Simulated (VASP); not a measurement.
# LuAsO4 (I4_1/amd) in VASP: notebook

Runs on LuAsO4. Level: r2SCAN. Tasks: single point.

Everything below comes from runs of VASP 6.6.1. Logs are shortened: lines on timing, memory, paths and dates and some standing lists are left out, and cuts for length are marked.

### Step 1. The cell of the first run

The structure is tetragonal, space group I4_1/amd (No. 141). Conventional cell: a = 6.957 Å, b = 6.957 Å, c = 6.232 Å, α = 90.00°, β = 90.00°, γ = 90.00°. Lu (site symmetry -4m2) has 8 O at 2.25 to 2.38 Å and 2 As at 3.12 Å within 3.2 Å. Within 2.2 Å of As (site symmetry -4m2) lie 4 O at 1.68 Å. Within 2.4 Å of O (site symmetry m) lie 1 As at 1.68 Å and 2 Lu at 2.25 to 2.38 Å.

### Step 2. Single point, r2SCAN

File POSCAR:

```
LuAsO4
1.0
   -3.4782558714      3.4782558714      3.1160723867
    3.4782558714     -3.4782558714      3.1160723867
    3.4782558714      3.4782558714     -3.1160723867
Lu As O
2 2 8
Direct
    0.7500000000      0.2500000000      0.5000000000
    0.0000000000      0.0000000000      0.0000000000
    0.5000000000      0.5000000000      0.0000000000
    0.2500000000      0.7500000000      0.5000000000
    0.5056796489      0.3227774603      0.1829021887
    0.0727774603      0.3898752716      0.3170978113
    0.1398752716      0.3227774603      0.8170978113
    0.0727774603      0.7556796489      0.6829021887
    0.2443203511      0.9272225397      0.3170978113
    0.6772225397      0.4943203511      0.8170978113
    0.6101247284      0.9272225397      0.6829021887
    0.6772225397      0.8601247284      0.1829021887
```

File INCAR.step1:

```
SYSTEM = LuAsO4
PREC = Accurate
ENCUT = 520
ISMEAR = -1
SIGMA = 0.02
LREAL = .False.
LASPH = .True.
NELM = 80
NBANDS = 66
GGA = PE
ALGO = Normal
EDIFF = 1E-4
LWAVE = .True.
LCHARG = .False.
```

File INCAR.step2:

```
SYSTEM = LuAsO4
PREC = Accurate
ENCUT = 520
EDIFF = 1E-6
ISMEAR = -1
SIGMA = 0.02
LREAL = .False.
LASPH = .True.
NELM = 80
ALGO = Normal
ISIF = 2
LWAVE = .False.
LCHARG = .True.
METAGGA = R2SCAN
LMIXTAU = .True.
LELF = .True.
LVHAR = .True.
NBANDS = 66
ISTART = 1
```

File KPOINTS:

```
Automatic mesh
0
Gamma
  6 6 6
  0 0 0
```

Potentials or basis: VASP PAW PBE potentials, release 64 (Lu, As, O).

The run is started by

```bash
cat potpaw_PBE.64/Lu/POTCAR potpaw_PBE.64/As/POTCAR potpaw_PBE.64/O/POTCAR > POTCAR
cp INCAR.step1 INCAR
mpirun -np 1 vasp_std > vasp.out
cp INCAR.step2 INCAR
mpirun -np 1 vasp_std > vasp.out
```

OUTCAR:

```text
SYSTEM = LuAsO4
   PREC = Accurate
   ENCUT = 520
   EDIFF = 1E-6
   ISMEAR = -1
   LREAL = .False.
   LASPH = .True.
   NELM = 80
   ISIF = 2
   METAGGA = R2SCAN
   ISTART = 1

 ion  position               nearest neighbor table
   1  0.750  0.250  0.500-   7 2.25  12 2.25  10 2.25   5 2.25   8 2.38   9 2.38   6 2.38  11 2.38
                             4 3.12   4 3.12
   2  0.000  0.000  0.000-   6 2.25  11 2.25   9 2.25   8 2.25   5 2.38  10 2.38  12 2.38   7 2.38
                             3 3.12   3 3.12
   3  0.500  0.500  0.000-   5 1.68  10 1.68   7 1.68  12 1.68   2 3.12   2 3.12
   4  0.250  0.750  0.500-   8 1.68   9 1.68   6 1.68  11 1.68   1 3.12   1 3.12
   5  0.506  0.323  0.183-   3 1.68   1 2.25   2 2.38
   6  0.073  0.390  0.317-   4 1.68   2 2.25   1 2.38
   7  0.140  0.323  0.817-   3 1.68   1 2.25   2 2.38
   8  0.073  0.756  0.683-   4 1.68   2 2.25   1 2.38
   9  0.244  0.927  0.317-   4 1.68   2 2.25   1 2.38
  10  0.677  0.494  0.817-   3 1.68   1 2.25   2 2.38
  11  0.610  0.927  0.683-   4 1.68   2 2.25   1 2.38
  12  0.677  0.860  0.183-   3 1.68   1 2.25   2 2.38

  LATTYP: Found a body centered tetragonal cell.
 ALAT       =     6.9565117428
 C/A-ratio  =     0.8958720985

  Lattice vectors:

 A1 = (  -3.4782558714,   3.4782558714,   3.1160723867)
 A2 = (   3.4782558714,  -3.4782558714,   3.1160723867)
 A3 = (   3.4782558714,   3.4782558714,  -3.1160723867)

Analysis of symmetry for initial positions (statically):
=====================================================================
 Subroutine PRICEL returns:
 Original cell was already a primitive cell.

 Routine SETGRP: Setting up the symmetry group for a
 body centered tetragonal supercell.

 Subroutine GETGRP returns: Found 16 space group operations
 (whereof  8 operations were pure point group operations)
 out of a pool of 16 trial point group operations.

The static configuration has the point symmetry D_2d.
 The point group associated with its full space group is D_4h.

Analysis of symmetry for dynamics (positions and initial velocities):
=====================================================================
 Subroutine PRICEL returns:
 Original cell was already a primitive cell.

 Routine SETGRP: Setting up the symmetry group for a
 body centered tetragonal supercell.

 Subroutine GETGRP returns: Found 16 space group operations
 (whereof  8 operations were pure point group operations)
 out of a pool of 16 trial point group operations.

The dynamic configuration has the point symmetry D_2d.
 The point group associated with its full space group is D_4h.

 Subroutine INISYM returns: Found 16 space group operations
 (whereof  8 operations are pure point group operations),
 and found     1 'primitive' translations

----------------------------------------------------------------------------------------

                                     Primitive cell

  volume of cell :     150.7963

  direct lattice vectors                    reciprocal lattice vectors
    -3.478255871  3.478255871  3.116072387     0.000000000  0.143750207  0.160458403
     3.478255871 -3.478255871  3.116072387     0.143750207  0.000000000  0.160458403
     3.478255871  3.478255871 -3.116072387     0.143750207  0.143750207  0.000000000

  length of vectors
     5.822923229  5.822923229  5.822923229     0.215432173  0.215432173  0.203293492

  position of ions in fractional coordinates (direct lattice)
     0.750000000  0.250000000  0.500000000
     0.000000000  0.000000000  0.000000000
     0.500000000  0.500000000  0.000000000
     0.250000000  0.750000000  0.500000000
     0.505679649  0.322777460  0.182902189
     0.072777460  0.389875272  0.317097811
     0.139875272  0.322777460  0.817097811
     0.072777460  0.755679649  0.682902189
     0.244320351  0.927222540  0.317097811
     0.677222540  0.494320351  0.817097811
     0.610124728  0.927222540  0.682902189
     0.677222540  0.860124728  0.182902189

  ion indices of the primitive-cell ions
   primitive index   ion index
                 1           1
                 2           2
                 3           3
                 4           4
                 5           5
                 6           6
                 7           7
                 8           8
                 9           9
                10          10
                11          11
                12          12

----------------------------------------------------------------------------------------

 KPOINTS: Automatic mesh

Automatic generation of k-mesh.
 Grid dimensions read from file:
 generate k-points for:    6    6    6

 Generating k-lattice:

  Cartesian coordinates                     Fractional coordinates (reciprocal lattice)
     0.000000000  0.023958368  0.026743067     0.166666667  0.000000000  0.000000000
     0.023958368  0.000000000  0.026743067     0.000000000  0.166666667  0.000000000
     0.023958368  0.023958368  0.000000000     0.000000000  0.000000000  0.166666667

  Length of vectors
     0.035905362  0.035905362  0.033882249

  Shift w.r.t. Gamma in fractional coordinates (k-lattice)
     0.000000000  0.000000000  0.000000000

 Subroutine IBZKPT returns following result:
 ===========================================

 Found     30 irreducible k-points:

 Following reciprocal coordinates:
            Coordinates               Weight
  0.000000  0.000000  0.000000      1.000000
  0.166667  0.000000  0.000000      8.000000
  0.333333  0.000000  0.000000      8.000000
  0.500000 -0.000000  0.000000      4.000000
  0.166667  0.166667  0.000000      8.000000
  0.333333  0.166667  0.000000     16.000000
[... 16 lines left out ...]
 -0.333333 -0.333333  0.166667      8.000000
 -0.166667 -0.333333  0.166667      8.000000
 [... further k-points ...]
   k-points           NKPTS =     30   k-points in BZ     NKDIM =     30   number of bands    NBANDS=     66
   number of dos      NEDOS =    301   number of ions     NIONS =     12
   total plane-waves  NPLWV = 110592
   dimension x,y,z NGX =    48 NGY =   48 NGZ =   48
   dimension x,y,z NGXF=    96 NGYF=   96 NGZF=   96
   ions per type =               2   2   8
   NGX,Y,Z   is equivalent  to a cutoff of  13.70, 13.70, 13.70 a.u.
   NGXF,Y,Z  is equivalent  to a cutoff of  27.41, 27.41, 27.41 a.u.
 SYSTEM =  LuAsO4
   PREC   = accura    normal or accurate (medium, high low for compatibility)
   ISTART =      1    job   : 0-new  1-cont  2-samecut
   ICHARG =      0    charge: 1-file 2-atom 10-const
   ISPIN  =      1    spin polarized calculation?
   LNONCOLLINEAR =      F non collinear calculations
   LSORBIT =      F    spin-orbit coupling
   LASPH  =      T    aspherical Exc in radial PAW
   ENCUT  =  520.0 eV  38.22 Ry    6.18 a.u.  10.83 10.83 10.83*2*pi/ulx,y,z
   NELM   =     80;   NELMIN=  2; NELMDL=  0     # of ELM steps
   EDIFF  = 0.1E-05   stopping-criterion for ELM
   LREAL  =      F    real-space projection
   EDIFFG = 0.1E-04   stopping-criterion for IOM
   NSW    =      0    number of steps for IOM
   IBRION =     -1    ionic relax: 0-MD 1-quasi-New 2-CG
   NFREE  =      0    steps in history (QN), initial steepest desc. (CG)
   ISIF   =      2    stress and relaxation
   ISYM   =      2    0-nonsym 1-usesym 2-fastsym
   POTIM  = 0.5000    time-step for ionic-motion
   TEBEG  =    0.0;   TEEND  =   0.0 temperature during run
   PSTRESS=    0.0 pullay stress
   NELECT =     108.0000    total number of electrons
   NUPDOWN=      -1.0000    fix difference up-down
   EMIN   =  10.00;   EMAX   =-10.00  energy-range for DOS
   EFERMI =   0.00;   METHOD = LEGACY
   ISMEAR =    -1;   SIGMA  =   0.02  broadening in eV -4-tet -1-fermi 0-gaus
   EFERMI_NEDOS =   21; number of points for ismear=-14 and -15
   IALGO  =     38    algorithm
   IMIX   =      4    mixing-type and parameters
     AMIX     =   0.40;   BMIX     =  1.00
     AMIX_MAG =   1.60;   BMIX_MAG =  1.00
  volume/ion in A,a.u.               =      12.57        84.80
  Fermi-wavevector in a.u.,A,eV,Ry     =   1.464713  2.767906 29.189726  2.145384
  Thomas-Fermi vector in A             =   2.580656
   LORBIT       =      0    0 simple, 1 ext, 2 COOP (PROOUT), +10 PAW based schemes
   METAGGA = R2SCAN    functional components
   LHFCALC =     F    Hartree Fock is set to
   AEXX    =    0.0000 exact exchange contribution
   IVDW    =     0    specifies the selected vdW correction
   LEPSILON=     F    determine dielectric tensor
   LRPA    =     F    only Hartree local field effects (RPA)
 non-spin polarized calculation
  energy-cutoff  :      520.00
  volume of cell :      150.80
 maximum number of plane-waves:      4084
 NGX is ok and might be reduce to    48
   NGX = 21   NGY = 21   NGZ = 21

 number of electron     107.9999991 magnetization

 Free energy of the ion-electron system (eV)
  ---------------------------------------------------
  ext. energy  EPLUGINS =         0.00000000
  ---------------------------------------------------
  free energy    TOTEN  =      -184.29671957 eV

  energy without entropy =     -184.29671957  energy(sigma->0) =     -184.29671957

 E-fermi :   1.3761     XC(G=0): -11.3866

 val. band max:        0.7801543727   @ k =   0.0000   0.0000   0.0000
 cond. band min:       5.5013022975   @ k =   0.0000   0.0000   0.0000
 fundamental gap:      4.7211479248
 Fermi energy:         1.3761126955

 k-point     1 :       0.0000    0.0000    0.0000
  band No.  band energies     occupation
      1     -53.5383      2.00000
      2     -53.5314      2.00000
      3     -23.8256      2.00000
      4     -23.8256      2.00000
      5     -23.7712      2.00000
      6     -23.7090      2.00000
[... 58 lines left out ...]
     65      10.3026      0.00000
     66      11.0641      0.00000

 k-point     2 :       0.1667    0.0000    0.0000
  band No.  band energies     occupation
      1     -53.5380      2.00000
      2     -53.5317      2.00000
      3     -23.8364      2.00000
      4     -23.8270      2.00000
      5     -23.7556      2.00000
      6     -23.7288      2.00000
[... 1576 lines left out ...]
     65      10.6437      0.00000
     66      10.7019      0.00000

 [... further k-points ...]

------------------------ aborting loop because EDIFF is reached ----------------------------------------

  FORCE on cell =-STRESS in cart. coord.  units (eV):
  Direction    XX          YY          ZZ          XY          YZ          ZX
  --------------------------------------------------------------------------------------
  -------------------------------------------------------------------------------------
  Total        1.9089981      1.9089981      2.9027790      0.0000000      0.0000000      0.0000000
  in kB       20.2826871     20.2826871     30.8413915      0.0000000      0.0000000      0.0000000
  external PRESSURE =      23.8022552 kB  Pullay stress =       0.0000000 kB

 VOLUME and BASIS-vectors are now :
 -----------------------------------------------------------------------------
  energy-cutoff  :      520.00
  volume of cell :      150.80
      direct lattice vectors                 reciprocal lattice vectors
    -3.478255871  3.478255871  3.116072387     0.000000000  0.143750207  0.160458403
     3.478255871 -3.478255871  3.116072387     0.143750207  0.000000000  0.160458403
     3.478255871  3.478255871 -3.116072387     0.143750207  0.143750207  0.000000000

 POSITION                                       TOTAL-FORCE (eV/Angst)
 -----------------------------------------------------------------------------------
      0.00000      3.47826      1.55804        -0.000000     -0.000000     -0.000000
      0.00000      0.00000      0.00000        -0.000000     -0.000000     -0.000000
      0.00000      0.00000      3.11607        -0.000000     -0.000000     -0.000000
      3.47826      0.00000      1.55804        -0.000000     -0.000000     -0.000000
      0.00000      1.27236      2.01160        -0.000000      0.267133     -0.218760
      2.20589      0.00000      0.45356        -0.267133     -0.000000     -0.218760
      3.47826      2.20589     -1.10448        -0.000000     -0.267133     -0.218760
      4.75062      0.00000      0.45356         0.267133     -0.000000     -0.218760
      3.47826     -1.27236      2.66251        -0.000000     -0.267133      0.218760
      2.20589      3.47826      1.10448        -0.267133     -0.000000      0.218760
      3.47826      1.27236      2.66251         0.000000      0.267133      0.218760
      1.27236     -0.00000      4.22055         0.267133     -0.000000      0.218760
 -----------------------------------------------------------------------------------
    total drift:                                0.000000     -0.000000      0.000000

  FREE ENERGIE OF THE ION-ELECTRON SYSTEM (eV)
  ---------------------------------------------------
  free  energy   TOTEN  =      -184.2967195669 eV

  energy  without entropy=     -184.2967195669  energy(sigma->0) =     -184.29671957
```

It took 19 min on 1 thread of AMD EPYC 9R45 (Zen 5), shared host; peak memory 0.49 GiB.

What came out:

| Quantity | Value |
| --- | --- |
| Free energy | -184.2967 eV |
| Pressure | 2.4 GPa |
| Largest force | 0.345 eV/Å |
| Band gap on the k mesh | 4.72 eV |

Forces on the atoms (eV/Å):
```
Lu   0.000  0.000  0.000
Lu   0.000  0.000  0.000
As   0.000  0.000  0.000
As   0.000  0.000  0.000
O    0.000  0.267 -0.219
O   -0.267  0.000 -0.219
O    0.000 -0.267 -0.219
O    0.267  0.000 -0.219
O    0.000 -0.267  0.219
O   -0.267  0.000  0.219
O    0.000  0.267  0.219
O    0.267  0.000  0.219
```

Levels at points of the mesh, in eV from the valence-band top:
| k point | band 51 | band 52 | band 53 | band 54 | band 55 | band 56 | band 57 | band 58 |
| --- | --- | --- | --- | --- | --- | --- | --- | --- |
| (0.00, 0.00, 0.00) | -0.32 | -0.21 | -0.21 | 0.00 | 4.72 | 6.90 | 7.82 | 7.82 |
| (0.50, 0.00, 0.00) | -0.44 | -0.40 | -0.15 | -0.01 | 6.20 | 6.52 | 7.69 | 7.97 |
| (0.50, 0.50, 0.00) | -0.38 | -0.38 | -0.27 | -0.27 | 6.48 | 6.48 | 7.68 | 7.68 |
| (0.50, 0.50, 0.50) | -0.57 | -0.57 | -0.42 | -0.42 | 6.08 | 6.08 | 8.12 | 8.12 |

Caveat: the PAW data sets were made with another functional, which shifts forces and pressure a little; spin-orbit coupling is left out, which moves the levels of the heavy elements. r2SCAN opens gaps a little over a GGA but as a rule still falls short of measured ones.

### Step 3. Single point, r2SCAN

This run uses another cell than the first one, of 12.06 Å³/atom.

File POSCAR:

```
LuAsO4
1.0
   -3.4312466500      3.4312466500      3.0739581400
    3.4312466500     -3.4312466500      3.0739581400
    3.4312466500      3.4312466500     -3.0739581400
Lu As O
2 2 8
Direct
    0.7500000000      0.2500000000      0.5000000000
    0.0000000000      0.0000000000      0.0000000000
    0.5000000000      0.5000000000      0.0000000000
    0.2500000000      0.7500000000      0.5000000000
    0.5071230835      0.3224463890      0.1846766946
    0.0724463890      0.3877696944      0.3153233054
    0.1377696944      0.3224463890      0.8153233054
    0.0724463890      0.7571230835      0.6846766946
    0.2428769165      0.9275536110      0.3153233054
    0.6775536110      0.4928769165      0.8153233054
    0.6122303056      0.9275536110      0.6846766946
    0.6775536110      0.8622303056      0.1846766946
```

File INCAR.step1:

```
SYSTEM = LuAsO4
PREC = Accurate
ENCUT = 520
ISMEAR = -1
SIGMA = 0.02
LREAL = .FALSE.
LASPH = .TRUE.
NELM = 60
NBANDS = 66
GGA = PE
ALGO = Normal
EDIFF = 1E-4
LWAVE = .TRUE.
LCHARG = .FALSE.
```

File INCAR.step2:

```
SYSTEM = LuAsO4
PREC = Accurate
ENCUT = 520
EDIFF = 1E-6
ISMEAR = -1
SIGMA = 0.02
LREAL = .FALSE.
LASPH = .TRUE.
NELM = 60
ALGO = Normal
ISIF = 2
LWAVE = .FALSE.
LCHARG = .TRUE.
METAGGA = R2SCAN
LMIXTAU = .TRUE.
LELF = .TRUE.
LVHAR = .TRUE.
NBANDS = 66
ISTART = 1
```

File KPOINTS:

```
Automatic mesh
0
G
  6 6 6
  0 0 0
```

Potentials or basis: VASP PAW PBE potentials, release 64 (Lu, As, O).

The run is started by

```bash
cat potpaw_PBE.64/Lu/POTCAR potpaw_PBE.64/As/POTCAR potpaw_PBE.64/O/POTCAR > POTCAR
cp INCAR.step1 INCAR
mpirun -np 1 vasp_std > vasp.out
cp INCAR.step2 INCAR
mpirun -np 1 vasp_std > vasp.out
```

Run time: 40 min. Hardware: 1 thread of Intel Xeon 8259CL, shared host; peak memory 0.52 GiB.

It converged, with:

```yaml
Free_energy: -184.0861 eV
Pressure: 9.8 GPa
Largest_force: 0.379 eV/Å
Band_gap_on_the_k_mesh: 4.95 eV (least direct gap 5.00 eV)
```

Forces on the atoms (eV/Å):
```
Lu   0.000  0.000  0.000
Lu   0.000  0.000  0.000
As   0.000  0.000  0.000
As   0.000  0.000  0.000
O    0.000  0.293 -0.240
O   -0.293  0.000 -0.240
O    0.000 -0.293 -0.240
O    0.293  0.000 -0.240
O    0.000 -0.293  0.240
O   -0.293  0.000  0.240
O    0.000  0.293  0.240
O    0.293  0.000  0.240
```

Stress tensor (GPa, compression positive):
```
 8.85  0.00  0.00
 0.00  8.85  0.00
 0.00  0.00 11.75
```

Levels at points of the mesh, in eV from the valence-band top:
| k point | band 51 | band 52 | band 53 | band 54 | band 55 | band 56 | band 57 | band 58 |
| --- | --- | --- | --- | --- | --- | --- | --- | --- |
| (0.00, 0.00, 0.00) | -0.32 | -0.15 | -0.15 | -0.05 | 4.95 | 7.13 | 7.94 | 7.94 |
| (0.50, 0.00, 0.00) | -0.35 | -0.33 | -0.20 | 0.00 | 6.46 | 6.74 | 7.84 | 8.16 |
| (0.50, 0.50, 0.00) | -0.34 | -0.34 | -0.24 | -0.24 | 6.67 | 6.67 | 7.89 | 7.89 |
| (0.50, 0.50, 0.50) | -0.52 | -0.52 | -0.34 | -0.34 | 6.28 | 6.28 | 8.25 | 8.25 |

Caveat: the cell stands under pressure; the PAW data sets were made with another functional, which shifts forces and pressure a little; spin-orbit coupling is left out, which moves the levels of the heavy elements. A k mesh can miss the band edges.
